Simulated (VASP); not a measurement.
# EuMoO3 (Pm-3m) in VASP: notebook

One crystal, EuMoO3, is run at these levels: PBEsol+U; tasks: single point.

Everything below comes from runs of VASP 6.6.1. Logs are shortened: lines on timing, memory, paths and dates and some standing lists are left out, and cuts for length are marked.

## (1) The structure

The structure is cubic, space group Pm-3m (No. 221). Conventional cell: a = 4.100 Å, b = 4.100 Å, c = 4.100 Å, α = 90.00°, β = 90.00°, γ = 90.00°. Eu (site symmetry m-3m) is surrounded by 12 O at 2.90 Å. Mo (site symmetry m-3m) has 6 O at 2.05 Å as nearest neighbours. O (site symmetry 4/mmm) has 2 Mo at 2.05 Å as nearest neighbours.

The cell comes from a database or a generator and needn't be the stable form of this composition.

## (2) Single point, PBEsol+U, collinear spin, typed start

File INCAR:

```
SYSTEM = EuMoO3
PREC = Accurate
ENCUT = 520
EDIFF = 1E-7
ISMEAR = 0
SIGMA = 0.1
LREAL = .False.
LASPH = .True.
NELM = 150
ALGO = Normal
ISIF = 2
LWAVE = .False.
LCHARG = .False.
ISPIN = 2
MAGMOM = 7 0 0 0 0
LORBIT = 11
LMAXMIX = 6
LDAU = .True.
LDAUTYPE = 2
LDAUL = 3 -1 -1
LDAUU = 1.5 0 0
LDAUJ = 0 0 0
LDAUPRINT = 1
GGA = PS
NBANDS = 36
```

File KPOINTS:

```
Automatic mesh
0
Gamma
  5 5 5
  0 0 0
```

File POSCAR:

```
EuMoO3
1.0
    4.1002210000      0.0000000000      0.0000000000
    0.0000000000      4.1002210000      0.0000000000
    0.0000000000      0.0000000000      4.1002210000
Eu Mo O
1 1 3
Direct
    0.0000000000      0.0000000000      0.0000000000
    0.5000000000      0.5000000000      0.5000000000
    0.5000000000      0.5000000000      0.0000000000
    0.5000000000      0.0000000000      0.5000000000
    0.0000000000      0.5000000000      0.5000000000
```

Potentials or basis: VASP PAW PBE potentials, release 64 (Eu, Mo_sv, O).

The run is started by

```sh
> cat potpaw_PBE.64/Eu/POTCAR potpaw_PBE.64/Mo_sv/POTCAR potpaw_PBE.64/O/POTCAR > POTCAR
> mpirun -np 1 vasp_std > vasp.out
```

OUTCAR:

```text
SYSTEM = EuMoO3
   PREC = Accurate
   ENCUT = 520
   EDIFF = 1E-7
   ISMEAR = 0
   LREAL = .False.
   LASPH = .True.
   NELM = 150
   ISIF = 2
   ISPIN = 2
   LORBIT = 11
   GGA = PS

 ion  position               nearest neighbor table
   1  0.000  0.000  0.000-
   2  0.500  0.500  0.500-   3 2.05   4 2.05   5 2.05   3 2.05   4 2.05   5 2.05
   3  0.500  0.500  0.000-   2 2.05   2 2.05
   4  0.500  0.000  0.500-   2 2.05   2 2.05
   5  0.000  0.500  0.500-   2 2.05   2 2.05

  LATTYP: Found a simple cubic cell.
 ALAT       =     4.1002210000

  Lattice vectors:

 A1 = (   4.1002210000,   0.0000000000,   0.0000000000)
 A2 = (   0.0000000000,   4.1002210000,   0.0000000000)
 A3 = (   0.0000000000,   0.0000000000,   4.1002210000)

Analysis of symmetry for initial positions (statically):
=====================================================================
 Subroutine PRICEL returns:
 Original cell was already a primitive cell.

 Routine SETGRP: Setting up the symmetry group for a
 simple cubic supercell.

 Subroutine GETGRP returns: Found 48 space group operations
 (whereof 48 operations were pure point group operations)
 out of a pool of 48 trial point group operations.

The static configuration has the point symmetry O_h .

Analysis of symmetry for dynamics (positions and initial velocities):
=====================================================================
 Subroutine PRICEL returns:
 Original cell was already a primitive cell.

 Routine SETGRP: Setting up the symmetry group for a
 simple cubic supercell.

 Subroutine GETGRP returns: Found 48 space group operations
 (whereof 48 operations were pure point group operations)
 out of a pool of 48 trial point group operations.

The dynamic configuration has the point symmetry O_h .

Analysis of structural, dynamic, and magnetic symmetry:
=====================================================================
 Subroutine PRICEL returns:
 Original cell was already a primitive cell.

 Routine SETGRP: Setting up the symmetry group for a
 simple cubic supercell.

 Subroutine GETGRP returns: Found 48 space group operations
 (whereof 48 operations were pure point group operations)
 out of a pool of 48 trial point group operations.

The overall configuration has the point symmetry O_h .

 Subroutine INISYM returns: Found 48 space group operations
 (whereof 48 operations are pure point group operations),
 and found     1 'primitive' translations

----------------------------------------------------------------------------------------

                                     Primitive cell

  volume of cell :      68.9321

  direct lattice vectors                    reciprocal lattice vectors
     4.100221000  0.000000000  0.000000000     0.243889293  0.000000000  0.000000000
     0.000000000  4.100221000  0.000000000     0.000000000  0.243889293  0.000000000
[... 132 lines left out ...]
spin component  2

  0.0018  0.0000 -0.0011  0.0000 -0.0000 -0.0000  0.0000
  0.0000  0.0034 -0.0000  0.0000 -0.0000 -0.0000 -0.0000
 -0.0011 -0.0000  0.0024  0.0000  0.0000  0.0000 -0.0000
  0.0000  0.0000  0.0000  0.0010  0.0000  0.0000 -0.0000
 -0.0000 -0.0000  0.0000  0.0000  0.0024 -0.0000  0.0011
 -0.0000 -0.0000  0.0000  0.0000 -0.0000  0.0033 -0.0000
  0.0000 -0.0000 -0.0000 -0.0000  0.0011 -0.0000  0.0018

 occupancies and eigenvectors

  o =  0.0010  v =  0.0000  0.0000  0.0000  0.0000  0.0000  0.0000  0.0000  0.0002  0.0000  0.0001 -1.0000  0.0000  0.0000 -0.0001      0.0000  0.0000  0.0000  0.0000  0.0000  0.0000  0.0000  0.0000  0.0000  0.0000  0.0000  0.0000  0.0000  0.0000
  o =  0.0010  v =  0.0000  0.0000  0.0000  0.0000  0.0000  0.0000  0.0000  0.0015  0.0000  0.0012 -0.0001 -0.6124 -0.0000  0.7906      0.0000  0.0000  0.0000  0.0000  0.0000  0.0000  0.0000  0.0000  0.0000  0.0000  0.0000  0.0000  0.0000  0.0000
  o =  0.0010  v =  0.0000  0.0000  0.0000  0.0000  0.0000  0.0000  0.0000  0.7906  0.0000  0.6124  0.0002  0.0012 -0.0000 -0.0015      0.0000  0.0000  0.0000  0.0000  0.0000  0.0000  0.0000  0.0000  0.0000  0.0000  0.0000  0.0000  0.0000  0.0000
  o =  0.0033  v =  0.0000  0.0000  0.0000  0.0000  0.0000  0.0000  0.0000  0.0003  0.0000 -0.0003  0.0000  0.0008  1.0000  0.0007      0.0000  0.0000  0.0000  0.0000  0.0000  0.0000  0.0000  0.0000  0.0000  0.0000  0.0000  0.0000  0.0000  0.0000
  o =  0.0033  v =  0.0000  0.0000  0.0000  0.0000  0.0000  0.0000  0.0000 -0.0002 -0.0000  0.0003 -0.0000 -0.7906  0.0011 -0.6124      0.0000  0.0000  0.0000  0.0000  0.0000  0.0000  0.0000  0.0000  0.0000  0.0000  0.0000  0.0000  0.0000  0.0000
  o =  0.0033  v =  0.0000  0.0000  0.0000  0.0000  0.0000  0.0000  0.0000  0.6124 -0.0000 -0.7906 -0.0000 -0.0003 -0.0004 -0.0002      0.0000  0.0000  0.0000  0.0000  0.0000  0.0000  0.0000  0.0000  0.0000  0.0000  0.0000  0.0000  0.0000  0.0000
  o =  0.0034  v =  0.0000  0.0000  0.0000  0.0000  0.0000  0.0000  0.0000 -0.0000 -1.0000  0.0000 -0.0000  0.0000  0.0000  0.0000      0.0000  0.0000  0.0000  0.0000  0.0000  0.0000  0.0000  0.0000  0.0000  0.0000  0.0000  0.0000  0.0000  0.0000
  o =  0.9057  v =  0.0000  1.0000 -0.0000  0.0000  0.0000  0.0000 -0.0000  0.0000  0.0000  0.0000  0.0000  0.0000  0.0000  0.0000      0.0000  0.0000  0.0000  0.0000  0.0000  0.0000  0.0000  0.0000  0.0000  0.0000  0.0000  0.0000  0.0000  0.0000
  o =  0.9714  v =  0.0000 -0.0000  0.0000 -0.0682  0.6109  0.0000 -0.7887  0.0000  0.0000  0.0000  0.0000  0.0000  0.0000  0.0000      0.0000  0.0000  0.0000  0.0000  0.0000  0.0000  0.0000  0.0000  0.0000  0.0000  0.0000  0.0000  0.0000  0.0000
  o =  0.9714  v = -0.7906 -0.0000 -0.6124 -0.0000  0.0000 -0.0000 -0.0000  0.0000  0.0000  0.0000  0.0000  0.0000  0.0000  0.0000      0.0000  0.0000  0.0000  0.0000  0.0000  0.0000  0.0000  0.0000  0.0000  0.0000  0.0000  0.0000  0.0000  0.0000
  o =  0.9714  v =  0.0000  0.0000  0.0000 -0.9977 -0.0418  0.0000  0.0539  0.0000  0.0000  0.0000  0.0000  0.0000  0.0000  0.0000      0.0000  0.0000  0.0000  0.0000  0.0000  0.0000  0.0000  0.0000  0.0000  0.0000  0.0000  0.0000  0.0000  0.0000
  o =  0.9761  v =  0.0000 -0.0000 -0.0000 -0.0000  0.6784  0.5134  0.5255  0.0000  0.0000  0.0000  0.0000  0.0000  0.0000  0.0000      0.0000  0.0000  0.0000  0.0000  0.0000  0.0000  0.0000  0.0000  0.0000  0.0000  0.0000  0.0000  0.0000  0.0000
  o =  0.9761  v =  0.0000 -0.0000 -0.0000  0.0000 -0.4058  0.8582 -0.3144  0.0000  0.0000  0.0000  0.0000  0.0000  0.0000  0.0000      0.0000  0.0000  0.0000  0.0000  0.0000  0.0000  0.0000  0.0000  0.0000  0.0000  0.0000  0.0000  0.0000  0.0000
  o =  0.9761  v =  0.6124 -0.0000 -0.7906 -0.0000  0.0000 -0.0000 -0.0000  0.0000  0.0000  0.0000  0.0000  0.0000  0.0000  0.0000      0.0000  0.0000  0.0000  0.0000  0.0000  0.0000  0.0000  0.0000  0.0000  0.0000  0.0000  0.0000  0.0000  0.0000

 number of electron      48.9999994 magnetization       6.8402279

 Free energy of the ion-electron system (eV)
  ---------------------------------------------------
  ext. energy  EPLUGINS =         0.00000000
  ---------------------------------------------------
  free energy    TOTEN  =       -50.75138077 eV

  energy without entropy =      -50.74389682  energy(sigma->0) =      -50.74763879

 E-fermi :   6.2308     XC(G=0): -11.4835

 val. band max:        6.1746174649   @ k =   0.2000   0.2000   0.2000
 cond. band min:       6.2704596503   @ k =   0.4000   0.2000   0.2000
 fundamental gap:      0.0958421855
 Fermi energy:         6.2307687012

 spin component 1

 k-point     1 :       0.0000    0.0000    0.0000
  band No.  band energies     occupation
      1     -56.2926      1.00000
      2     -35.0700      1.00000
      3     -30.4196      1.00000
      4     -30.4196      1.00000
      5     -30.4196      1.00000
      6     -13.8672      1.00000
[... 379 lines left out ...]
     35      11.0688      0.00000
     36      11.7778      0.00000
 Fermi energy:         6.2307687012

 spin component 2

 k-point     1 :       0.0000    0.0000    0.0000
  band No.  band energies     occupation
      1     -56.3247      1.00000
      2     -31.9842      1.00000
      3     -30.4542      1.00000
      4     -30.4542      1.00000
      5     -30.4542      1.00000
      6     -13.7186      1.00000
[... 379 lines left out ...]
     35      12.3173      0.00000
     36      12.4289      0.00000

------------------------ aborting loop because EDIFF is reached ----------------------------------------

  FORCE on cell =-STRESS in cart. coord.  units (eV):
  Direction    XX          YY          ZZ          XY          YZ          ZX
  --------------------------------------------------------------------------------------
  -------------------------------------------------------------------------------------
  Total       -8.0414887     -8.0414887     -8.0414887     -0.0000000      0.0000000     -0.0000000
  in kB     -186.9068605   -186.9068605   -186.9068605     -0.0000000      0.0000000     -0.0000000
  external PRESSURE =    -186.9068605 kB  Pullay stress =       0.0000000 kB

 VOLUME and BASIS-vectors are now :
 -----------------------------------------------------------------------------
  energy-cutoff  :      520.00
  volume of cell :       68.93
      direct lattice vectors                 reciprocal lattice vectors
     4.100221000  0.000000000  0.000000000     0.243889293  0.000000000  0.000000000
     0.000000000  4.100221000  0.000000000     0.000000000  0.243889293  0.000000000
     0.000000000  0.000000000  4.100221000     0.000000000  0.000000000  0.243889293

 POSITION                                       TOTAL-FORCE (eV/Angst)
 -----------------------------------------------------------------------------------
      0.00000      0.00000      0.00000         0.000000      0.000000      0.000000
      2.05011      2.05011      2.05011         0.000000      0.000000      0.000000
      2.05011      2.05011      0.00000         0.000000      0.000000      0.000000
      2.05011      0.00000      2.05011         0.000000      0.000000      0.000000
      0.00000      2.05011      2.05011         0.000000      0.000000      0.000000
 -----------------------------------------------------------------------------------
    total drift:                                0.000000      0.000000     -0.000000

  FREE ENERGIE OF THE ION-ELECTRON SYSTEM (eV)
  ---------------------------------------------------
  free  energy   TOTEN  =       -50.7513807716 eV

  energy  without entropy=      -50.7438968177  energy(sigma->0) =      -50.74763879

 total charge

# of ion       s       p       d       f       tot
--------------------------------------------------
    1        2.007   5.729   0.197   6.757  14.690
    2        2.280   6.230   3.697   0.000  12.206
    3        1.552   3.411   0.000   0.000   4.963
    4        1.552   3.411   0.000   0.000   4.963
    5        1.552   3.411   0.000   0.000   4.963
--------------------------------------------------
tot          8.943  22.192   3.894   6.757  41.785

 magnetization (x)

# of ion       s       p       d       f       tot
--------------------------------------------------
    1       -0.016  -0.108   0.034   6.726   6.637
    2       -0.000  -0.000  -0.046   0.000  -0.047
    3       -0.000  -0.015   0.000   0.000  -0.015
    4       -0.000  -0.015   0.000   0.000  -0.015
    5       -0.000  -0.015   0.000   0.000  -0.015
--------------------------------------------------
tot         -0.016  -0.155  -0.012   6.726   6.544
```

It took 46 s on 1 thread of Intel Xeon Platinum 8488C (Sapphire Rapids), shared host; peak memory 0.22 GiB.

What came out:

```yaml
Free_energy: -50.7514 eV
Pressure: -18.7 GPa
Band_gap_on_the_k_mesh: none (metal or under the smearing width)
Net_moment: 6.84 μB per cell
Site_moments: Eu +6.64; Mo -0.05; O -0.01 μB
Valence_electrons_inside_the_program's_atomic_spheres: Eu 14.69; Mo 12.21; O 4.96
```

Eigenvalues of the final occupation matrices:
| site | spin | trace | eigenvalues |
| --- | --- | --- | --- |
| site 1 f | 1 | 6.75 | 0.91 0.97 0.97 0.97 0.98 0.98 0.98 |
| site 1 f | 2 | 0.02 | 0.00 0.00 0.00 0.00 0.00 0.00 0.00 |

Caveat: the PAW data sets were made with another functional, which shifts forces and pressure a little; spin-orbit coupling is left out, which moves the levels of the heavy elements; a cell with one magnetic atom can't hold antiferromagnetic order, which such compounds often take.

## (3) Single point, PBEsol+U, collinear spin, typed start

File INCAR:

```
SYSTEM = EuMoO3
PREC     = Accurate       ! precision mode
ENCUT    = 520            ! plane-wave cutoff, eV
EDIFF    = 1E-6           ! SCF threshold, eV
ISMEAR   = 0              ! smearing method
SIGMA    = 0.1            ! smearing width, eV
LREAL    = .False.        ! projectors in reciprocal space
LASPH    = .True.         ! aspherical terms in the spheres
NELM     = 150            ! most SCF steps
ALGO     = Normal         ! electronic algorithm
ISIF     = 2              ! what is computed and relaxed
LWAVE    = .False.        ! write WAVECAR
LCHARG   = .False.        ! write CHGCAR
ISPIN    = 2              ! spin polarisation
MAGMOM   = 7 0 0 0 0      ! initial moments
LORBIT   = 11             ! projections on sites
LMAXMIX  = 6              ! l up to which the mixer works
LDAU     = .True.         ! DFT+U
LDAUTYPE = 2            
LDAUL    = 3 -1 -1        ! shell
LDAUU    = 3 0 0          ! U, eV
LDAUJ    = 0 0 0        
LDAUPRINT= 1            
GGA      = PS             ! functional
NBANDS   = 36             ! bands
```

KPOINTS is that of step 2.

POSCAR is that of step 2.

Potentials or basis: VASP PAW PBE potentials, release 64 (Eu, Mo_sv, O).

The run is started by

```sh
> cat potpaw_PBE.64/Eu/POTCAR potpaw_PBE.64/Mo_sv/POTCAR potpaw_PBE.64/O/POTCAR > POTCAR
> mpirun -np 1 vasp_std > vasp.out
```

OUTCAR:

```text
SYSTEM = EuMoO3
   PREC = Accurate
   ENCUT = 520
   EDIFF = 1E-6
   ISMEAR = 0
   LREAL = .False.
   LASPH = .True.
   NELM = 150
   ISIF = 2
   ISPIN = 2
   LORBIT = 11
   GGA = PS

 ion  position               nearest neighbor table
   1  0.000  0.000  0.000-
   2  0.500  0.500  0.500-   3 2.05   4 2.05   5 2.05   3 2.05   4 2.05   5 2.05
   3  0.500  0.500  0.000-   2 2.05   2 2.05
   4  0.500  0.000  0.500-   2 2.05   2 2.05
   5  0.000  0.500  0.500-   2 2.05   2 2.05

  LATTYP: Found a simple cubic cell.
 ALAT       =     4.1002210000

  Lattice vectors:

 A1 = (   4.1002210000,   0.0000000000,   0.0000000000)
 A2 = (   0.0000000000,   4.1002210000,   0.0000000000)
 A3 = (   0.0000000000,   0.0000000000,   4.1002210000)
[... 1019 lines left out ...]

  FORCE on cell =-STRESS in cart. coord.  units (eV):
  Direction    XX          YY          ZZ          XY          YZ          ZX
  --------------------------------------------------------------------------------------
  -------------------------------------------------------------------------------------
  Total       -7.9362561     -7.9362561     -7.9362561     -0.0000000     -0.0000000     -0.0000000
  in kB     -184.4609582   -184.4609582   -184.4609582     -0.0000000     -0.0000000     -0.0000000
  external PRESSURE =    -184.4609582 kB  Pullay stress =       0.0000000 kB

 VOLUME and BASIS-vectors are now :
 -----------------------------------------------------------------------------
  energy-cutoff  :      520.00
  volume of cell :       68.93
      direct lattice vectors                 reciprocal lattice vectors
     4.100221000  0.000000000  0.000000000     0.243889293  0.000000000  0.000000000
     0.000000000  4.100221000  0.000000000     0.000000000  0.243889293  0.000000000
     0.000000000  0.000000000  4.100221000     0.000000000  0.000000000  0.243889293

 POSITION                                       TOTAL-FORCE (eV/Angst)
 -----------------------------------------------------------------------------------
      0.00000      0.00000      0.00000         0.000000      0.000000      0.000000
      2.05011      2.05011      2.05011         0.000000      0.000000      0.000000
      2.05011      2.05011      0.00000         0.000000      0.000000      0.000000
      2.05011      0.00000      2.05011         0.000000      0.000000      0.000000
      0.00000      2.05011      2.05011         0.000000      0.000000      0.000000
 -----------------------------------------------------------------------------------
    total drift:                                0.000000      0.000000     -0.000000

  FREE ENERGIE OF THE ION-ELECTRON SYSTEM (eV)
  ---------------------------------------------------
  free  energy   TOTEN  =       -50.5770030254 eV

  energy  without entropy=      -50.5708237150  energy(sigma->0) =      -50.57391337

 total charge

# of ion       s       p       d       f       tot
--------------------------------------------------
    1        2.007   5.736   0.189   6.802  14.734
    2        2.280   6.230   3.687   0.000  12.198
    3        1.552   3.411   0.000   0.000   4.963
    4        1.552   3.411   0.000   0.000   4.963
    5        1.552   3.411   0.000   0.000   4.963
--------------------------------------------------
tot          8.944  22.200   3.876   6.802  41.822

 magnetization (x)

# of ion       s       p       d       f       tot
--------------------------------------------------
    1       -0.016  -0.109   0.032   6.776   6.683
    2       -0.000  -0.000  -0.078   0.000  -0.079
    3       -0.000  -0.017   0.000   0.000  -0.017
    4       -0.000  -0.017   0.000   0.000  -0.017
    5       -0.000  -0.017   0.000   0.000  -0.017
--------------------------------------------------
tot         -0.017  -0.160  -0.047   6.776   6.553
```

OSZICAR:

```text
N       E                     dE             d eps       ncg     rms          rms(c)
DAV:   1     0.429949182362E+03    0.42995E+03   -0.23402E+04  2248   0.580E+03
DAV:   2     0.296418293751E+01   -0.42698E+03   -0.38069E+03  2240   0.786E+02
DAV:   3    -0.482911566982E+02   -0.51255E+02   -0.49804E+02  2208   0.174E+02
[... 20 lines left out ...]
DAV:  24    -0.505770503587E+02    0.47099E-04   -0.51350E-05  2568   0.133E-01    0.125E-01
DAV:  25    -0.505770530378E+02   -0.26791E-05   -0.21118E-05  2344   0.655E-02    0.951E-02
DAV:  26    -0.505770202795E+02    0.32758E-04   -0.77092E-05  2368   0.214E-01    0.501E-02
DAV:  27    -0.505770012624E+02    0.19017E-04   -0.76556E-05  2456   0.169E-01    0.955E-03
DAV:  28    -0.505770030712E+02   -0.18089E-05   -0.21752E-05  2392   0.289E-02    0.113E-02
DAV:  29    -0.505770030254E+02    0.45825E-07   -0.61021E-07  1260   0.114E-02
   1 F= -.50577003E+02 E0= -.50573913E+02  d E =-.617931E-02  mag=     6.8421
```

Run time: 75 s. Hardware: 1 thread of Intel Xeon Platinum 8488C (Sapphire Rapids), shared host; peak memory 0.22 GiB.

Results:

```
Free energy                                           : -50.5770 eV
Pressure                                              : -18.4 GPa
Band gap on the k mesh                                : none (metal or under the smearing width)
Net moment                                            : 6.84 μB per cell
Site moments                                          : Eu +6.68; Mo -0.08; O -0.02 μB
Valence electrons inside the program's atomic spheres : Eu 14.73; Mo 12.20; O 4.96
```

Levels at points of the mesh, in eV from the Fermi level:
Spin up:
```tsv
k point	band 25	band 26	band 27	band 28	band 29	band 30	band 31	band 32
(0.00, 0.00, 0.00)	-0.50	-0.50	-0.47	-0.44	-0.44	-0.44	1.47	1.47
```
Spin down:
| k point | band 19 | band 20 | band 21 | band 22 | band 23 | band 24 |
| --- | --- | --- | --- | --- | --- | --- |
| (0.00, 0.00, 0.00) | -3.48 | -3.48 | -1.67 | -1.67 | -1.67 | 1.44 |

Eigenvalues of the final occupation matrices:
```tsv
site	spin	trace	eigenvalues
site 1 f	1	6.80	0.94 0.97 0.97 0.97 0.98 0.98 0.98
site 1 f	2	0.01	0.00 0.00 0.00 0.00 0.00 0.00 0.00
```

Caveat: the PAW data sets were made with another functional, which shifts forces and pressure a little; spin-orbit coupling is left out, which moves the levels of the heavy elements; a cell with one magnetic atom can't hold antiferromagnetic order, which such compounds often take.

[end of part 1 of 2]
